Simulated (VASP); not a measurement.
# RbLuSe2 in VASP: further runs

RbLuSe2 is run at these levels: PBEsol; tasks: single point.

Everything below comes from runs of VASP 6.6.1. Logs are shortened: lines on timing, memory, paths and dates and some standing lists are left out, and cuts for length are marked.

## (1) The cell of the first run

The typed cell holds 4 atoms: a = 8.176 Å, b = 8.198 Å, c = 8.204 Å, α = 28.96°, β = 28.87°, γ = 28.94°.

## (2) Single point, PBEsol (equal xy, yz and zx engineering shears of -0.5 %)

File INCAR:

```
PREC     = Accurate       # precision mode
ENCUT    = 520            # plane-wave cutoff, eV
EDIFF    = 1E-6           # SCF threshold, eV
ISMEAR   = 0              # smearing method
SIGMA    = 0.01           # smearing width, eV
LREAL    = False          # projectors in reciprocal space
LASPH    = True           # aspherical terms in the spheres
NELM     = 60             # most SCF steps
ALGO     = Normal         # electronic algorithm
ISIF     = 2              # what is computed and relaxed
LWAVE    = False          # write WAVECAR
LCHARG   = False          # write CHGCAR
GGA      = PS             # functional
NBANDS   = 31             # bands
```

File KPOINTS:

```
regular mesh
0
Gamma
  6 6 6
```

File POSCAR:

```
RbLuSe2
1.0
    2.0235041340      1.1565717080      7.8365678695
   -2.0686338078      1.1668020529      7.8467982143
   -0.0137050984     -2.3822085330      7.8505427804
Rb Lu Se
1 1 2
Direct
    0.0000000000      0.0000000000      0.0000000000
    0.5000000000      0.5000000000      0.5000000000
    0.2337200470      0.2305598575      0.2300049631
    0.7662799530      0.7694401425      0.7699950369
```

Potentials or basis: VASP PAW PBE potentials, release 64 (Rb_sv, Lu, Se).

Started as:

```console
> cat potpaw_PBE.64/Rb_sv/POTCAR potpaw_PBE.64/Lu/POTCAR potpaw_PBE.64/Se/POTCAR > POTCAR
> mpirun -np 1 vasp_std > vasp.out
```

OUTCAR:

```text
PREC = Accurate
   ENCUT = 520
   EDIFF = 1E-6
   ISMEAR = 0
   LREAL = False
   LASPH = True
   NELM = 60
   ISIF = 2
   GGA = PS

 ion  position               nearest neighbor table
   1  0.000  0.000  0.000-   4 3.35   3 3.35   3 3.38   4 3.38   4 3.38   3 3.38   2 4.57   2 4.57
                             2 4.58   2 4.58   2 4.59   2 4.59
   2  0.500  0.500  0.500-   3 2.81   4 2.81   4 2.81   3 2.81   4 2.82   3 2.82   1 4.57   1 4.57
                             1 4.58   1 4.58   1 4.59   1 4.59
   3  0.234  0.231  0.230-   2 2.81   2 2.81   2 2.82   1 3.35   1 3.38   1 3.38
   4  0.766  0.769  0.770-   2 2.81   2 2.81   2 2.82   1 3.35   1 3.38   1 3.38

  LATTYP: Found a triclinic cell.
 ALAT       =     4.0921635176
 B/A-ratio  =     1.0021599974
 C/A-ratio  =     1.9979209965
 COS(alpha) =     0.0024699785
 COS(beta)  =     0.2447471841
 COS(gamma) =     0.5032376683

  Lattice vectors:

 A1 = (  -4.0921379418,   0.0102303449,   0.0102303448)
 A2 = (  -2.0549287094,   3.5490105859,  -0.0037445661)
 A3 = (  -2.0235041340,  -1.1565717080,  -7.8365678695)

Analysis of symmetry for initial positions (statically):
=====================================================================
 Subroutine PRICEL returns:
 Original cell was already a primitive cell.

 Routine SETGRP: Setting up the symmetry group for a
 triclinic supercell.

 Subroutine GETGRP returns: Found  2 space group operations
 (whereof  2 operations were pure point group operations)
 out of a pool of  2 trial point group operations.

The static configuration has the point symmetry S_2 .

Analysis of symmetry for dynamics (positions and initial velocities):
=====================================================================
 Subroutine PRICEL returns:
 Original cell was already a primitive cell.

 Routine SETGRP: Setting up the symmetry group for a
 triclinic supercell.

 Subroutine GETGRP returns: Found  2 space group operations
 (whereof  2 operations were pure point group operations)
 out of a pool of  2 trial point group operations.

The dynamic configuration has the point symmetry S_2 .

 Subroutine INISYM returns: Found  2 space group operations
 (whereof  2 operations are pure point group operations),
 and found     1 'primitive' translations

----------------------------------------------------------------------------------------

                                     Primitive cell

  volume of cell :     113.7616

  direct lattice vectors                    reciprocal lattice vectors
     2.023504134  1.156571708  7.836567869     0.244834206  0.141808417  0.043458485
    -2.068633808  1.166802053  7.846798214    -0.243913996  0.140583484  0.042233552
    -0.013705098 -2.382208533  7.850542780    -0.000600718 -0.282072409  0.041785196

  length of vectors
     8.175819413  8.198348314  8.204031160     0.286255228  0.284677759  0.285151201

  position of ions in fractional coordinates (direct lattice)
     0.000000000  0.000000000  0.000000000
     0.500000000  0.500000000  0.500000000
     0.233720047  0.230559857  0.230004963
     0.766279953  0.769440143  0.769995037

  ion indices of the primitive-cell ions
   primitive index   ion index
                 1           1
                 2           2
                 3           3
                 4           4

----------------------------------------------------------------------------------------

 KPOINTS: regular mesh

Automatic generation of k-mesh.
 Grid dimensions read from file:
 generate k-points for:    6    6    6

 Generating k-lattice:

  Cartesian coordinates                     Fractional coordinates (reciprocal lattice)
     0.040805701  0.023634736  0.007243081     0.166666667  0.000000000  0.000000000
    -0.040652333  0.023430581  0.007038925     0.000000000  0.166666667  0.000000000
    -0.000100120 -0.047012068  0.006964199    -0.000000000  0.000000000  0.166666667

  Length of vectors
     0.047709205  0.047446293  0.047525200

  Shift w.r.t. Gamma in fractional coordinates (k-lattice)
     0.000000000  0.000000000  0.000000000

 Subroutine IBZKPT returns following result:
 ===========================================

 Found    112 irreducible k-points:

 Following reciprocal coordinates:
            Coordinates               Weight
  0.000000  0.000000  0.000000      1.000000
  0.166667 -0.000000 -0.000000      2.000000
  0.333333 -0.000000 -0.000000      2.000000
  0.500000 -0.000000 -0.000000      1.000000
  0.000000  0.166667 -0.000000      2.000000
  0.166667  0.166667 -0.000000      2.000000
[... 16 lines left out ...]
  0.333333 -0.000000  0.166667      2.000000
  0.500000 -0.000000  0.166667      2.000000
 [... further k-points ...]
   k-points           NKPTS =    112   k-points in BZ     NKDIM =    112   number of bands    NBANDS=     31
   number of dos      NEDOS =    301   number of ions     NIONS =      4
   total plane-waves  NPLWV = 262144
   dimension x,y,z NGX =    64 NGY =   64 NGZ =   64
   dimension x,y,z NGXF=   128 NGYF=  128 NGZF=  128
   ions per type =               1   1   2
   NGX,Y,Z   is equivalent  to a cutoff of  13.01, 12.98, 12.97 a.u.
   NGXF,Y,Z  is equivalent  to a cutoff of  26.03, 25.96, 25.94 a.u.
 SYSTEM =  unknown system
   PREC   = accura    normal or accurate (medium, high low for compatibility)
   ISTART =      0    job   : 0-new  1-cont  2-samecut
   ICHARG =      2    charge: 1-file 2-atom 10-const
   ISPIN  =      1    spin polarized calculation?
   LNONCOLLINEAR =      F non collinear calculations
   LSORBIT =      F    spin-orbit coupling
   LASPH  =      T    aspherical Exc in radial PAW
   ENCUT  =  520.0 eV  38.22 Ry    6.18 a.u.  15.20 15.24 15.25*2*pi/ulx,y,z
   NELM   =     60;   NELMIN=  2; NELMDL= -5     # of ELM steps
   EDIFF  = 0.1E-05   stopping-criterion for ELM
   LREAL  =      F    real-space projection
   EDIFFG = 0.1E-04   stopping-criterion for IOM
   NSW    =      0    number of steps for IOM
   IBRION =     -1    ionic relax: 0-MD 1-quasi-New 2-CG
   NFREE  =      0    steps in history (QN), initial steepest desc. (CG)
   ISIF   =      2    stress and relaxation
   ISYM   =      2    0-nonsym 1-usesym 2-fastsym
   POTIM  = 0.5000    time-step for ionic-motion
   TEBEG  =    0.0;   TEEND  =   0.0 temperature during run
   PSTRESS=    0.0 pullay stress
   NELECT =      46.0000    total number of electrons
   NUPDOWN=      -1.0000    fix difference up-down
   EMIN   =  10.00;   EMAX   =-10.00  energy-range for DOS
   EFERMI =   0.00;   METHOD = LEGACY
   ISMEAR =     0;   SIGMA  =   0.01  broadening in eV -4-tet -1-fermi 0-gaus
   EFERMI_NEDOS =   21; number of points for ismear=-14 and -15
   IALGO  =     38    algorithm
   IMIX   =      4    mixing-type and parameters
     AMIX     =   0.40;   BMIX     =  1.00
     AMIX_MAG =   1.60;   BMIX_MAG =  1.00
  volume/ion in A,a.u.               =      28.44       191.93
  Fermi-wavevector in a.u.,A,eV,Ry     =   1.210586  2.287675 19.939576  1.465517
  Thomas-Fermi vector in A             =   2.346128
   LORBIT       =      0    0 simple, 1 ext, 2 COOP (PROOUT), +10 PAW based schemes
   GGA     = PS    functional components
   LHFCALC =     F    Hartree Fock is set to
   AEXX    =    0.0000 exact exchange contribution
   IVDW    =     0    specifies the selected vdW correction
   LEPSILON=     F    determine dielectric tensor
   LRPA    =     F    only Hartree local field effects (RPA)
 non-spin polarized calculation
 Gauss-broadening in eV      SIGMA  =   0.01
  energy-cutoff  :      520.00
  volume of cell :      113.76
 maximum number of plane-waves:      3091
 NGX is ok and might be reduce to    64
   NGX = 31   NGY = 31   NGZ = 31

 number of electron      46.0000000 magnetization

 Free energy of the ion-electron system (eV)
  ---------------------------------------------------
  ext. energy  EPLUGINS =         0.00000000
  ---------------------------------------------------
  free energy    TOTEN  =       -20.40421028 eV

  energy without entropy =      -20.40421028  energy(sigma->0) =      -20.40421028

 E-fermi :   1.8277     XC(G=0):  -9.3373

 val. band max:        1.6931480993   @ k =   0.0000   0.0000   0.0000
 cond. band min:       3.4256572731   @ k =   0.0000   0.5000   0.5000
 fundamental gap:      1.7325091738
 Fermi energy:         1.8276820000

 k-point     1 :       0.0000    0.0000    0.0000
  band No.  band energies     occupation
      1     -53.8290      2.00000
      2     -24.6347      2.00000
      3     -24.5414      2.00000
      4     -24.4649      2.00000
      5     -24.4635      2.00000
      6     -10.5715      2.00000
[... 23 lines left out ...]
     30       6.8668      0.00000
     31       7.5641      0.00000

 k-point     2 :       0.1667   -0.0000   -0.0000
  band No.  band energies     occupation
      1     -53.8285      2.00000
      2     -24.6233      2.00000
      3     -24.5363      2.00000
      4     -24.4866      2.00000
      5     -24.4700      2.00000
      6     -10.4323      2.00000
[... 23 lines left out ...]
     30       7.2202      0.00000
     31       8.3789      0.00000

 k-point     3 :       0.3333   -0.0000   -0.0000
  band No.  band energies     occupation
      1     -53.8276      2.00000
      2     -24.6004      2.00000
      3     -24.5352      2.00000
      4     -24.5230      2.00000
      5     -24.4801      2.00000
      6     -10.1605      2.00000
[... 23 lines left out ...]
     30       7.6440      0.00000
     31       8.0735      0.00000

 k-point     4 :       0.5000   -0.0000   -0.0000
  band No.  band energies     occupation
      1     -53.8271      2.00000
      2     -24.5892      2.00000
      3     -24.5559      2.00000
      4     -24.5193      2.00000
      5     -24.4851      2.00000
      6     -10.1265      2.00000
[... 23 lines left out ...]
     30       8.0757      0.00000
     31       8.2202      0.00000

 k-point     5 :       0.0000    0.1667   -0.0000
  band No.  band energies     occupation
      1     -53.8285      2.00000
      2     -24.6236      2.00000
      3     -24.5363      2.00000
      4     -24.4873      2.00000
      5     -24.4688      2.00000
      6     -10.4307      2.00000
[... 23 lines left out ...]
     30       7.2252      0.00000
     31       8.3473      0.00000
[... 542 lines left out ...]
     30       7.2301      0.00000
     31       8.3517      0.00000

 k-point    22 :       0.1667   -0.0000    0.1667
  band No.  band energies     occupation
      1     -53.8285      2.00000
      2     -24.6237      2.00000
      3     -24.5361      2.00000
      4     -24.4873      2.00000
      5     -24.4688      2.00000
      6     -10.4653      2.00000
[... 23 lines left out ...]
     30       7.2839      0.00000
     31       8.3173      0.00000

 k-point    23 :       0.3333   -0.0000    0.1667
  band No.  band energies     occupation
      1     -53.8278      2.00000
      2     -24.6065      2.00000
      3     -24.5287      2.00000
      4     -24.5164      2.00000
      5     -24.4814      2.00000
      6     -10.2374      2.00000
[... 23 lines left out ...]
     30       7.4934      0.00000
     31       8.2928      0.00000

 k-point    24 :       0.5000   -0.0000    0.1667
  band No.  band energies     occupation
      1     -53.8271      2.00000
      2     -24.5891      2.00000
      3     -24.5437      2.00000
      4     -24.5198      2.00000
      5     -24.4970      2.00000
      6     -10.0380      2.00000
[... 23 lines left out ...]
     30       7.9242      0.00000
     31       8.0779      0.00000

 [... further k-points ...]

------------------------ aborting loop because EDIFF is reached ----------------------------------------

  FORCE on cell =-STRESS in cart. coord.  units (eV):
  Direction    XX          YY          ZZ          XY          YZ          ZX
  --------------------------------------------------------------------------------------
  -------------------------------------------------------------------------------------
  Total        0.2118010      0.1361177      0.1526567      0.1418482      0.0964863      0.1366733
  in kB        2.9829278      1.9170315      2.1499608      1.9977382      1.3588778      1.9248568
  external PRESSURE =       2.3499734 kB  Pullay stress =       0.0000000 kB

 VOLUME and BASIS-vectors are now :
 -----------------------------------------------------------------------------
  energy-cutoff  :      520.00
  volume of cell :      113.76
      direct lattice vectors                 reciprocal lattice vectors
     2.023504134  1.156571708  7.836567869     0.244834206  0.141808417  0.043458485
    -2.068633808  1.166802053  7.846798214    -0.243913996  0.140583484  0.042233552
    -0.013705098 -2.382208533  7.850542780    -0.000600718 -0.282072409  0.041785196

 POSITION                                       TOTAL-FORCE (eV/Angst)
 -----------------------------------------------------------------------------------
      0.00000      0.00000      0.00000         0.000000      0.000000     -0.000000
     -0.02942     -0.02942     11.76695         0.000000      0.000000     -0.000000
     -0.00716     -0.00859      5.44638         0.000496      0.000113      0.021906
     -0.05167     -0.05025     18.08753        -0.000496     -0.000113     -0.021906
 -----------------------------------------------------------------------------------
    total drift:                               -0.000000      0.000000     -0.000000

  FREE ENERGIE OF THE ION-ELECTRON SYSTEM (eV)
  ---------------------------------------------------
  free  energy   TOTEN  =       -20.4042102779 eV

  energy  without entropy=      -20.4042102779  energy(sigma->0) =      -20.40421028
```

Run time: 25 min. Hardware: 1 thread of Intel Xeon Platinum 8488C (Sapphire Rapids), shared host; peak memory 0.85 GiB.

Results:

| Quantity | Value |
| --- | --- |
| Free energy | -20.4042 eV |
| Pressure | 0.2 GPa |
| Largest force | 0.022 eV/Å |
| Band gap on the k mesh | 1.73 eV (least direct gap 2.52 eV) |

Forces on the atoms (eV/Å):
```
Rb   0.000  0.000  0.000
Lu   0.000  0.000  0.000
Se   0.000  0.000  0.022
Se   0.000  0.000 -0.022
```

Levels at points of the mesh, in eV from the valence-band top:
```csv
k point,band 21,band 22,band 23,band 24,band 25,band 26
"(0.00, 0.00, 0.00)",-0.40,-0.02,0.00,2.52,2.99,3.13
"(0.50, 0.00, 0.00)",-1.55,-1.50,-1.10,2.17,3.76,4.50
"(0.00, 0.50, 0.00)",-1.53,-1.50,-1.06,2.18,3.78,4.49
"(0.50, 0.50, 0.00)",-1.65,-1.02,-0.95,1.73,3.92,4.85
"(0.00, 0.00, 0.50)",-1.55,-1.50,-1.08,2.18,3.79,4.50
"(0.50, 0.00, 0.50)",-1.63,-1.03,-0.94,1.74,3.91,4.85
"(0.00, 0.50, 0.50)",-1.66,-1.03,-0.97,1.73,3.91,4.84
"(0.50, 0.50, 0.50)",-1.37,-0.14,-0.12,3.03,3.18,3.21
```

Caveat: the cell differs from its parent crystal (equal xy, yz and zx engineering shears of -0.5 %); the PAW data sets were made with another functional, which shifts forces and pressure a little; spin-orbit coupling is left out, which moves the levels of the heavy elements.

## (3) Single point, PBEsol (equal xy, yz and zx engineering shears of +0.5 %)

File INCAR:

```
PREC = Accurate
ENCUT = 520
EDIFF = 1E-6
ISMEAR = 0
SIGMA = 0.01
LREAL = F
LASPH = T
NELM = 60
ALGO = Normal
ISIF = 2
LWAVE = F
LCHARG = F
GGA = PS
NBANDS = 31
```

File KPOINTS:

```
Automatic mesh
0
Gamma
  6 6 6
```

File POSCAR:

```
RbLuSe2
1.0
    2.0686338078      1.2060252343      7.8527047067
   -2.0235041340      1.1957948894      7.8424743618
    0.0137050984     -2.3429853516      7.8387297957
Rb Lu Se
1 1 2
Direct
    0.0000000000      0.0000000000      0.0000000000
    0.5000000000      0.5000000000      0.5000000000
    0.2291228031      0.2323297882      0.2328320187
    0.7708771969      0.7676702118      0.7671679813
```

Potentials or basis: VASP PAW PBE potentials, release 64 (Rb_sv, Lu, Se).

Started as:

```console
> cat potpaw_PBE.64/Rb_sv/POTCAR potpaw_PBE.64/Lu/POTCAR potpaw_PBE.64/Se/POTCAR > POTCAR
> mpirun -np 1 vasp_std > vasp.out
```

Run time: 25 min. Hardware: 1 thread of Intel Xeon Platinum 8488C (Sapphire Rapids), shared host; peak memory 0.85 GiB.

It converged, with:

* Free energy: -20.4042 eV
* Pressure: 0.2 GPa
* Largest force: 0.022 eV/Å
* Band gap on the k mesh: 1.73 eV (least direct gap 2.52 eV)

Forces on the atoms (eV/Å):
```
Rb   0.000  0.000  0.000
Lu   0.000  0.000  0.000
Se  -0.001  0.000  0.022
Se   0.001  0.000 -0.022
```

Stress tensor (GPa, compression positive):
```
 0.19 -0.20 -0.18
-0.20  0.30 -0.13
-0.18 -0.13  0.22
```

Levels at points of the mesh, in eV from the valence-band top:
```csv
k point,band 19,band 20,band 21,band 22,band 23,band 24,band 25,band 26,band 27,band 28
"(0.00, 0.00, 0.00)",-1.77,-1.75,-0.40,-0.02,0.00,2.52,2.99,3.13,3.16,4.79
"(0.50, 0.00, 0.00)",-2.76,-1.58,-1.54,-1.50,-1.06,2.18,3.79,4.49,4.89,5.46
"(0.00, 0.50, 0.00)",-2.76,-1.58,-1.56,-1.49,-1.10,2.17,3.77,4.50,4.90,5.45
"(0.50, 0.50, 0.00)",-2.48,-1.87,-1.64,-1.03,-0.95,1.73,3.91,4.85,4.85,5.03
"(0.00, 0.00, 0.50)",-2.76,-1.57,-1.54,-1.50,-1.08,2.18,3.76,4.49,4.90,5.46
"(0.50, 0.00, 0.50)",-2.48,-1.87,-1.66,-1.02,-0.97,1.73,3.91,4.84,4.86,5.03
"(0.00, 0.50, 0.50)",-2.50,-1.87,-1.64,-1.02,-0.94,1.74,3.92,4.85,4.85,5.04
"(0.50, 0.50, 0.50)",-1.72,-1.70,-1.37,-0.14,-0.12,3.03,3.18,3.21,3.71,4.70
```

Caveat: the cell differs from its parent crystal (equal xy, yz and zx engineering shears of +0.5 %); the PAW data sets were made with another functional, which shifts forces and pressure a little; spin-orbit coupling is left out, which moves the levels of the heavy elements.

(Part 1 of 2 ends here.)
